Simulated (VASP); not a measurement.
# SrFe2As2 (I4/mmm) in VASP: single point with PBEsol

Aim: the single point of SrFe2As2 with PBEsol.

Program: VASP 6.6.1. These are calculated values, not measurements. Logs are shortened: lines on timing, memory, paths and dates and some standing lists are left out, and cuts for length are marked.

## Step 1: The cell of the first run

It takes space group I4/mmm (No. 139, tetragonal). The conventional cell has a = 3.920 Å, b = 3.920 Å, c = 11.282 Å, α = 90.00°, β = 90.00°, γ = 90.00°. Within 4.2 Å of Sr (site symmetry 4/mmm) lie 10 As at 3.22 to 3.99 Å and 8 Fe at 3.43 Å and 4 Sr at 3.92 Å. Fe (site symmetry -4m2) has 4 As at 2.28 Å and 4 Fe at 2.77 Å within 3.0 Å. As (site symmetry 4mm) has 4 Fe at 2.28 Å within 3.0 Å.

## Step 2: Single point, PBEsol

Input file INCAR:

```
ALGO = Normal
EDIFF = 1E-6
ENCUT = 600
GGA = PS
GGA_COMPAT = F
ISIF = 2
ISMEAR = 0
LASPH = T
LCHARG = F
LREAL = F
LWAVE = F
NBANDS = 44
NELM = 120
PREC = Accurate
SIGMA = 0.1
```

Input file KPOINTS:

```
k-points
0
Gamma
  10 10 10
```

Input file POSCAR:

```
SrFe2As2
1.0
    0.0000000000      2.7719059132      5.6410472576
    2.7719060564      0.0000000000      5.6410472576
    2.7719060564      2.7719059132      0.0000000000
Sr Fe As
1 2 2
Direct
    0.0000000000      0.0000000000      0.0000000000
    0.7500000000      0.7500000000      0.7500000000
    0.2500000000      0.2500000000      0.2500000000
    0.3539713733      0.3539713733      0.6460286267
    0.6460286267      0.6460286267      0.3539713733
```

Potentials or basis: VASP PAW PBE potentials, release 64 (Sr_sv, Fe_sv, As_d).

Launch:

```
> cat potpaw_PBE.64/Sr_sv/POTCAR potpaw_PBE.64/Fe_sv/POTCAR potpaw_PBE.64/As_d/POTCAR > POTCAR
> mpirun -np 1 vasp_std > vasp.out
```

OUTCAR:

```text
EDIFF = 1E-6
   ENCUT = 600
   GGA = PS
   ISIF = 2
   ISMEAR = 0
   LASPH = T
   LREAL = F
   NELM = 120
   PREC = Accurate

 ion  position               nearest neighbor table
   1  0.000  0.000  0.000-   5 3.22   5 3.22   4 3.22   4 3.22   5 3.22   4 3.22   4 3.22   5 3.22
                             3 3.43   3 3.43   2 3.43   3 3.43   2 3.43   2 3.43   3 3.43   2 3.43
   2  0.750  0.750  0.750-   4 2.28   4 2.28   5 2.28   5 2.28   1 3.43   1 3.43   1 3.43   1 3.43

   3  0.250  0.250  0.250-   5 2.28   4 2.28   5 2.28   4 2.28   1 3.43   1 3.43   1 3.43   1 3.43

   4  0.354  0.354  0.646-   2 2.28   3 2.28   2 2.28   3 2.28   1 3.22   1 3.22   1 3.22   1 3.22
                             1 3.99
   5  0.646  0.646  0.354-   3 2.28   3 2.28   2 2.28   2 2.28   1 3.22   1 3.22   1 3.22   1 3.22
                             1 3.99

  LATTYP: Found a body centered tetragonal cell.
 ALAT       =     3.9200670373
 C/A-ratio  =     2.8780361172

  Lattice vectors:

 A1 = (  -2.7719060564,   0.0000000000,   5.6410472576)
 A2 = (   2.7719060564,   0.0000000000,   5.6410472576)
 A3 = (   0.0000000000,   2.7719059132,  -5.6410472576)

Analysis of symmetry for initial positions (statically):
=====================================================================
 Subroutine PRICEL returns:
 Original cell was already a primitive cell.

 Routine SETGRP: Setting up the symmetry group for a
 body centered tetragonal supercell.

 Subroutine GETGRP returns: Found 16 space group operations
 (whereof 16 operations were pure point group operations)
 out of a pool of 16 trial point group operations.

The static configuration has the point symmetry D_4h.

Analysis of symmetry for dynamics (positions and initial velocities):
=====================================================================
 Subroutine PRICEL returns:
 Original cell was already a primitive cell.

 Routine SETGRP: Setting up the symmetry group for a
 body centered tetragonal supercell.

 Subroutine GETGRP returns: Found 16 space group operations
 (whereof 16 operations were pure point group operations)
 out of a pool of 16 trial point group operations.

The dynamic configuration has the point symmetry D_4h.

 Subroutine INISYM returns: Found 16 space group operations
 (whereof 16 operations are pure point group operations),
 and found     1 'primitive' translations

----------------------------------------------------------------------------------------

                                     Primitive cell

  volume of cell :      86.6856

[... 98 lines left out ...]
   IBRION =     -1    ionic relax: 0-MD 1-quasi-New 2-CG
   NFREE  =      0    steps in history (QN), initial steepest desc. (CG)
   ISIF   =      2    stress and relaxation
   ISYM   =      2    0-nonsym 1-usesym 2-fastsym
   POTIM  = 0.5000    time-step for ionic-motion
   TEBEG  =    0.0;   TEEND  =   0.0 temperature during run
   PSTRESS=    0.0 pullay stress
   NELECT =      72.0000    total number of electrons
   NUPDOWN=      -1.0000    fix difference up-down
   EMIN   =  10.00;   EMAX   =-10.00  energy-range for DOS
   EFERMI =   0.00;   METHOD = LEGACY
   ISMEAR =     0;   SIGMA  =   0.10  broadening in eV -4-tet -1-fermi 0-gaus
   EFERMI_NEDOS =   21; number of points for ismear=-14 and -15
   IALGO  =     38    algorithm
   IMIX   =      4    mixing-type and parameters
     AMIX     =   0.40;   BMIX     =  1.00
     AMIX_MAG =   1.60;   BMIX_MAG =  1.00
  volume/ion in A,a.u.               =      17.34       117.00
  Fermi-wavevector in a.u.,A,eV,Ry     =   1.538875  2.908053 32.220461  2.368137
  Thomas-Fermi vector in A             =   2.645182
   LORBIT       =      0    0 simple, 1 ext, 2 COOP (PROOUT), +10 PAW based schemes
   GGA     = PS    functional components
   LHFCALC =     F    Hartree Fock is set to
   AEXX    =    0.0000 exact exchange contribution
   IVDW    =     0    specifies the selected vdW correction
   LEPSILON=     F    determine dielectric tensor
   LRPA    =     F    only Hartree local field effects (RPA)
 non-spin polarized calculation
 Gauss-broadening in eV      SIGMA  =   0.10
  energy-cutoff  :      600.00
  volume of cell :       86.69
 maximum number of plane-waves:      2918
   NGX = 25   NGY = 25   NGZ = 15

 number of electron      71.9999983 magnetization

 Free energy of the ion-electron system (eV)
  ---------------------------------------------------
  ext. energy  EPLUGINS =         0.00000000
  ---------------------------------------------------
  free energy    TOTEN  =       -33.13181355 eV

  energy without entropy =      -33.11805660  energy(sigma->0) =      -33.12493508

 E-fermi :   6.3674     XC(G=0): -11.6530

 val. band max:        6.3671702486   @ k =  -0.2000   0.4000   0.3000
 cond. band min:       6.3696420020   @ k =   0.5000   0.2000  -0.0000
 fundamental gap:      0.0024717534
 Fermi energy:         6.3673618638

 k-point     1 :       0.0000    0.0000    0.0000
  band No.  band energies     occupation
      1     -79.8604      2.00000
      2     -79.8439      2.00000
      3     -46.2024      2.00000
      4     -46.2024      2.00000
      5     -46.1184      2.00000
      6     -46.1184      2.00000
[... 1117 lines left out ...]
     43      11.0206      0.00000
     44      11.1986      0.00000

 [... further k-points ...]

------------------------ aborting loop because EDIFF is reached ----------------------------------------

  FORCE on cell =-STRESS in cart. coord.  units (eV):
  Direction    XX          YY          ZZ          XY          YZ          ZX
  --------------------------------------------------------------------------------------
  -------------------------------------------------------------------------------------
  Total       -0.4043030     -0.4043030     -0.3685159      0.0000000     -0.0000000      0.0000000
  in kB       -7.4725847     -7.4725839     -6.8111437      0.0000000     -0.0000000      0.0000000
  external PRESSURE =      -7.2521041 kB  Pullay stress =       0.0000000 kB

 VOLUME and BASIS-vectors are now :
 -----------------------------------------------------------------------------
  energy-cutoff  :      600.00
  volume of cell :       86.69
      direct lattice vectors                 reciprocal lattice vectors
     0.000000000  2.771905913  5.641047258    -0.180381294  0.180381303  0.088636024
     2.771906056  0.000000000  5.641047258     0.180381294 -0.180381303  0.088636024
     2.771906056  2.771905913  0.000000000     0.180381294  0.180381303 -0.088636024

 POSITION                                       TOTAL-FORCE (eV/Angst)
 -----------------------------------------------------------------------------------
      0.00000      0.00000      0.00000         0.000000     -0.000000      0.000000
      4.15786      4.15786      8.46157        -0.000000      0.000000      0.000000
      1.38595      1.38595      2.82052         0.000000      0.000000      0.000000
      2.77191      2.77191      3.99354         0.000000     -0.000000     -0.032602
      2.77191      2.77191      7.28856         0.000000     -0.000000      0.032602
 -----------------------------------------------------------------------------------
    total drift:                               -0.000000     -0.000000     -0.000000

  FREE ENERGIE OF THE ION-ELECTRON SYSTEM (eV)
  ---------------------------------------------------
  free  energy   TOTEN  =       -33.1318135511 eV

  energy  without entropy=      -33.1180566036  energy(sigma->0) =      -33.12493508
```

Run time: 6 min. Hardware: 1 thread of Intel Xeon 6975P-C (Granite Rapids), shared host; peak memory 0.57 GiB.

Results:

```yaml
Free_energy: -33.1318 eV
Pressure: -0.7 GPa
Largest_force: 0.033 eV/Å
Band_gap_on_the_k_mesh: zero (bands 36 and 37 overlap by 0.91 eV)
```

Forces in eV/Å, atoms in the order of the input:
```
Sr   0.000  0.000  0.000
Fe   0.000  0.000  0.000
Fe   0.000  0.000  0.000
As   0.000  0.000 -0.033
As   0.000  0.000  0.033
```

Levels at points of the mesh, in eV from the Fermi level:
```
           k point  band 34  band 35  band 36  band 37  band 38  band 39
(0.00, 0.00, 0.00)    -0.15    -0.10    -0.10     0.59     0.70     2.67
(0.50, 0.00, 0.00)    -1.12    -0.75    -0.60     1.11     1.13     1.49
(0.50, 0.50, 0.00)    -0.14     0.09     0.09     0.59     0.75     1.70
(0.50, 0.00, 0.50)    -0.73    -0.53    -0.49    -0.34    -0.33     0.85
```

Caveat: the PAW data sets were made with another functional, which shifts forces and pressure a little; the run has no spin polarisation. Spin polarisation is off, so any magnetic state and its effect on volume and gap are missing.
